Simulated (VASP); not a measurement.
Ta2O5, 14 atoms in the cell. It takes space group C2/c (No. 15, monoclinic). Conventional cell: a = 12.785 Å, b = 4.854 Å, c = 5.528 Å, α = 90.00°, β = 104.26°, γ = 90.00°. Around Ta (site symmetry 1) lie 3 O at 1.67 to 1.91 Å. O (site symmetry 2) has 2 Ta at 1.90 Å as nearest neighbours. Around O (site symmetry 1) lie 1 Ta at 1.67 Å. Around O (site symmetry 1) lie 2 Ta at 1.91 to 2.17 Å. 

```yaml
Program: VASP 6.6.1
Task: single point
Functional: PBE
Potentials_or_basis: VASP PAW PBE potentials, release 64 (Ta_pv, O)
Cutoff: 520 eV
k_mesh: 5 × 5 × 4
Occupations: fermi-dirac, width 0.1018 eV
Spin: no spin polarisation
Dipole_correction: no
Charge: 1
Further_INCAR_settings: ALGO = Fast; EDIFF = 1e-07; NBANDS = 65; NELECT = 103.0
```

Potentials or basis: VASP PAW PBE potentials, release 64 (Ta_pv, O).

Command:

```console
$ cat potpaw_PBE.64/Ta_pv/POTCAR potpaw_PBE.64/O/POTCAR > POTCAR
$ mpirun -np 1 vasp_std > vasp.out
```

Hardware: 1 thread of Intel(R) Xeon(R) Platinum 8375C CPU @ 2.90GHz (Ice Lake), on a shared host.

Task: Estimate the wall time of this run.

Result: Run time: 11 min on 1 thread of Intel(R) Xeon(R) Platinum 8375C CPU @ 2.90GHz (Ice Lake) (shared host), peak memory 0.49 GiB. Counts: scf iterations 19, k points 33.
